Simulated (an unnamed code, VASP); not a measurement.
# AlP in two plane-wave programs, part 2 of 2

Wanted: the spread between two codes on one cell, functional and k mesh. The structure shown is the end of the unnamed-code relaxation below.

VASP 6.6.1 and the unnamed code.

So far: The starting structure; the unnamed code: relaxation, RPBE; VASP: single point, RPBE, pair 1.

## Step 3: VASP: single point, RPBE, pair 1 (continued)

Level of this step: RPBE; plane waves and PAW (Al, P) (VASP).

Numbers of over 12 decimals in the logs are rounded to 6 here.

From OUTCAR (step 3):

```text
ion  position               nearest neighbor table
   1  0.000  0.000  0.000-   2 2.38   2 2.38   2 2.38   2 2.38
   2  0.250  0.250  0.250-   1 2.38   1 2.38   1 2.38   1 2.38

  LATTYP: Found a face centered cubic cell.
 ALAT       =     5.4991890310

 Subroutine GETGRP returns: Found 24 space group operations
 (whereof 24 operations were pure point group operations)

The static configuration has the point symmetry T_d .

 Found     29 irreducible k-points:

   k-points           NKPTS =     29   k-points in BZ     NKDIM =     29   number of bands    NBANDS=     10

   dimension x,y,z NGX =    28 NGY =   28 NGZ =   28
   dimension x,y,z NGXF=    56 NGYF=   56 NGZF=   56

   ENCUT  =  500.0 eV  36.75 Ry    6.06 a.u.   7.09  7.09  7.09*2*pi/ulx,y,z

   NELECT =       8.0000    total number of electrons

 k-points in reciprocal lattice and weights: Automatic mesh
   0.00000000  0.00000000  0.00000000       0.002
   0.12500000  0.00000000  0.00000000       0.016
   0.25000000  0.00000000  0.00000000       0.016
   0.37500000  0.00000000  0.00000000       0.016
   0.50000000  0.00000000  0.00000000       0.008
   0.12500000  0.12500000  0.00000000       0.012
   0.25000000  0.12500000  0.00000000       0.047
   0.37500000  0.12500000  0.00000000       0.047
   0.50000000  0.12500000  0.00000000       0.047
[...]
-0.37500000  0.50000000  0.12500000       0.023
  -0.25000000  0.50000000  0.25000000       0.012

 average (electrostatic) potential at core
       1 -75.4502       2 -82.8108

 E-fermi :   5.3118

 k-point     1 :       0.0000    0.0000    0.0000
  band No.  band energies     occupation
      1      -6.8977      2.00000
      2       4.4601      2.00000
      3       4.4601      2.00000
      4       4.4601      2.00000
      5       7.7237      0.00000
      6       9.0241      0.00000
      7       9.0241      0.00000
      8       9.0241      0.00000
      9      13.2414      0.00000
    ...

 k-point     2 :       0.1250    0.0000    0.0000
  band No.  band energies     occupation
      1      -6.7301      2.00000
      2       3.2639      2.00000
      3       4.3159      2.00000
      4       4.3159      2.00000
      5       8.1503      0.00000
      6       9.3012      0.00000
      7       9.3012      0.00000
      8       9.5350      0.00000
      9      12.7809      0.00000
    ...

 k-point     3 :       0.2500    0.0000    0.0000
  band No.  band energies     occupation
      1      -6.2595      2.00000
      2       1.3562      2.00000
      3       4.0283      2.00000
      4       4.0283      2.00000
      5       7.7948      0.00000
      6       9.6094      0.00000
      7       9.6094      0.00000
      8      11.3590      0.00000
      9      12.7661      0.00000
    ...

  Total        0.4602139      0.4602139      0.4602139      0.0000000      0.0000000     -0.0000000
  in kB       17.7351285     17.7351285     17.7351285      0.0000000      0.0000000     -0.0000000
  external PRESSURE =      17.7351285 kB  Pullay stress =       0.0000000 kB

  energy-cutoff  :      500.00
  volume of cell :       41.58
      direct lattice vectors                 reciprocal lattice vectors
     0.000000000  2.749594516  2.749594516    -0.181844995  0.181844995  0.181844995
     2.749594516  0.000000000  2.749594516     0.181844995 -0.181844995  0.181844995
     2.749594516  2.749594516  0.000000000     0.181844995  0.181844995 -0.181844995

 POSITION                                       TOTAL-FORCE (eV/Angst)
 -----------------------------------------------------------------------------------
      0.00000      0.00000      0.00000         0.000000      0.000000      0.000000
      1.37480      1.37480      1.37480        -0.000000     -0.000000     -0.000000
 -----------------------------------------------------------------------------------
    total drift:                               -0.000000     -0.000000      0.000000

  FREE ENERGIE OF THE ION-ELECTRON SYSTEM (eV)
  ---------------------------------------------------
  free  energy   TOTEN  =        -9.8298626073 eV

  energy  without entropy=       -9.8298626073  energy(sigma->0) =       -9.82986261

 total charge
# of ion       s       p       d       tot
------------------------------------------
    1        0.396   0.376   0.000   0.772
    2        1.010   1.592   0.000   2.601
--------------------------------------------------
tot          1.406   1.968   0.000   3.373

[... 3 further parts left out ...]
```

The run ends at a pressure of 1.77 GPa.

## Step 4: Comparison

Known differences besides the potentials themselves: fixed occupations in the unnamed code, narrow Gaussian smearing in VASP; the cutoff is 420 eV in the unnamed code and 500 eV in VASP; the unnamed code makes its cores anew for this functional, VASP keeps those of its PBE data sets; the unnamed code's pressure holds a Pulay correction, VASP's none. Total energies have different zeros and are not compared.

Compared:

| quantity | unnamed code | VASP | difference |
| --- | --- | --- | --- |
| pressure (GPa) | 2.01 | 1.77 | +0.23 |
| gap on the k mesh (eV) | 1.707 | 1.703 | +0.004 |

A gap on the mesh is an upper bound, since the band edges may lie between its points.

## Step 5: unnamed code: relaxation, RPBE

This run makes the geometry at which the two programs are then compared. The cell compared in this pair holds 38.45 Å³, against 41.58 Å³ for the pair before.

The structure compared here is the end of the unnamed-code relaxation.

File input.yaml:

```yaml
crystal:
  lattice:
    - [0.0, 2.7717537071, 2.7717537071]
    - [2.7717537071, 0.0, 2.7717537071]
    - [2.7717537071, 2.7717537071, 0.0]
  atoms:
    - { symbol: Al, position: [0.0, 0.0, 0.0] }
    - { symbol: P, position: [0.25, 0.25, 0.25] }
kpoints:
  mp_grid: { grid: [8, 8, 8] }
hamiltonian:
  xc: rpbe
scf:
  occupations: { method: fixed }
output:
  forces: true
  stress: true
  eigenvalues: true
relax:
  adjacent_minimum: "off"
  f_tol: 0.001
  max_steps: 60
  cell: { stress_tol: 0.05, p_target: 10.0 }
```

Run with:

```console
> dft run input.yaml --threads 4 --pin off --max-ram 8192MiB --backend cpu --events-out ev --progress --plain --runs-dir out
```

The program printed:

```text
[...]
Crystal: 2 atoms, lattice volume = 42.589 Å³
Basis set: ecut = 420 eV, 869 PW (Γ), exchange–correlation on 54×54×54 points (8 copies of the dense FFT grid, shifted against one another)
Bands: 8, of which v1, the nominal top of the filled ones, is band 4 counted from 1 (3 counted from 0)
Symmetry: 24 space group operations
[...]
k-points: 29 of 512 (time reversal used)
[...]
0.000000       0.000000       9.978805
  P = ⅓ Tr σ = 9.9788 GPa (99.788 kbar)
--- Band table (eV; the first three rows and the last of 29) ---
[...]
--- Relaxed structure (4 steps of the walk, 4 accepted, 1 SCFs on fresh bases) ---
[...]
cell:  # Å, volume = 38.4519 Å³
    - [0, 2.678938, 2.678938]
    - [2.678938, 0, 2.678938]
    - [2.678938, 2.678938, 0]
  atoms:
    - { symbol: Al, position: [0, 0, 0] }
    - { symbol: P, position: [0.25, 0.25, 0.25] }
[key lines of the parts left out:]
SCF converged after 5 iterations
Free energy (F): -1300.533278 eV
Fermi energy:    5.685497 eV
```

Elapsed: 1.9 s, on 4 threads of Arm Neoverse V2, shared host; peak memory 0.31 GiB.

## Step 6: VASP: single point, RPBE, pair 2

The same cell, functional and mesh now go to VASP, with its own data sets.

File INCAR:

```
SYSTEM = AlP
PREC = Accurate
ENCUT = 500
EDIFF = 1E-06
NELM = 120
ISMEAR = 0
SIGMA = 0.01
LREAL = .FALSE.
ALGO = Normal
GGA = RP
NBANDS = 10
LORBIT = 11
LWAVE = .FALSE.
LCHARG = .FALSE.
ISIF = 2
LASPH = .TRUE.
GGA_COMPAT = .FALSE.
EFERMI = MIDGAP
```

File POSCAR:

```
AlP
1.0
    0.0000000000      2.6789380105      2.6789380105
    2.6789380105      0.0000000000      2.6789380105
    2.6789380105      2.6789380105      0.0000000000
Al P
1 1
Direct
    0.0000000000      0.0000000000      0.0000000000
    0.2500000000      0.2500000000      0.2500000000
```

File KPOINTS:

```
Automatic mesh
0
Gamma
8 8 8
0 0 0
```

PAW data sets: Al and P (PBE family, release 64).

Run with:

```console
> mpirun -np 1 vasp_std
```

The program printed:

```text
[banner, memory and clock lines left out]
running    1 mpi-ranks, on    1 nodes
[...]
[... a notice as in an earlier step ...]

 LDA part: xc-table for (Slater+PW92), standard interpolation
 POSCAR, INCAR and KPOINTS ok, starting setup
[...]
entering main loop
       N       E                     dE             d eps       ncg     rms          rms(c)
DAV:   1     0.132945920604E+02    0.13295E+02   -0.31140E+03   580   0.589E+02
DAV:   2    -0.921293167466E+01   -0.22508E+02   -0.21670E+02   778   0.915E+01
DAV:   3    -0.100449623202E+02   -0.83203E+00   -0.83084E+00   736   0.183E+01
DAV:   4    -0.100506399248E+02   -0.56776E-02   -0.56772E-02   692   0.176E+00
[...]
DAV:  11    -0.972267605674E+01   -0.58318E-05   -0.40912E-05   766   0.319E-02    0.166E-02
DAV:  12    -0.972267888355E+01   -0.28268E-05   -0.51085E-06   632   0.151E-02    0.722E-03
DAV:  13    -0.972267955470E+01   -0.67115E-06   -0.12375E-06   594   0.597E-03
   1 F= -.97226796E+01 E0= -.97226796E+01  d E =0.000000E+00
```

Parts of OUTCAR (step 6):

```text
  Total        2.3242340      2.3242340      2.3242340     -0.0000000     -0.0000000     -0.0000000
  in kB       96.8439367     96.8439367     96.8439367     -0.0000000     -0.0000000     -0.0000000
  external PRESSURE =      96.8439367 kB  Pullay stress =       0.0000000 kB

 POSITION                                       TOTAL-FORCE (eV/Angst)
 -----------------------------------------------------------------------------------
      0.00000      0.00000      0.00000         0.000000      0.000000     -0.000000
      1.33947      1.33947      1.33947        -0.000000     -0.000000      0.000000
 -----------------------------------------------------------------------------------
    total drift:                                0.000000      0.000000      0.000000

  FREE ENERGIE OF THE ION-ELECTRON SYSTEM (eV)
  ---------------------------------------------------
  free  energy   TOTEN  =        -9.7226795547 eV

  energy  without entropy=       -9.7226795547  energy(sigma->0) =       -9.72267955

[... 1 part as in an earlier step ...]

[... 2 further parts left out ...]
[key lines of the parts left out:]
E-fermi :   5.9528
```

The run ends at a pressure of 9.68 GPa.

## Step 7: Differences

Compared:

| quantity | unnamed code | VASP | difference |
| --- | --- | --- | --- |
| pressure (GPa) | 9.98 | 9.68 | +0.29 |
| gap on the k mesh (eV) | 1.537 | 1.533 | +0.004 |

A gap on the mesh is an upper bound, since the band edges may lie between its points.

## Step 8: Summary of results

```json
{
  "difference in gap on the k mesh (single point, RPBE, pair 1)": "0.0039 eV",
  "difference in gap on the k mesh (single point, RPBE, pair 2)": "0.0045 eV"
}
```

In words: The difference in gap on the k mesh is 0.0045 eV (single point, RPBE, pair 2), within the 0.08 eV picked in this series as the mark of a large difference. How closely two codes agree says nothing of how well the functional describes the real material.

[Lines on the potential files, build, host, timing and source positions are cut from VASP's logs without a mark.]

[Logs are printed without paths, hosts, clocks, repeated set-up lines and the standing remarks that a program may print on its own settings, such as how far it seeks lower states.]

[Hosts, paths, dates, database ids (printed as entryN), source tags and the programs' standing remarks are cut or masked in the printed files.]

[VASP runs that did not converge can be left out without a line of their own.]
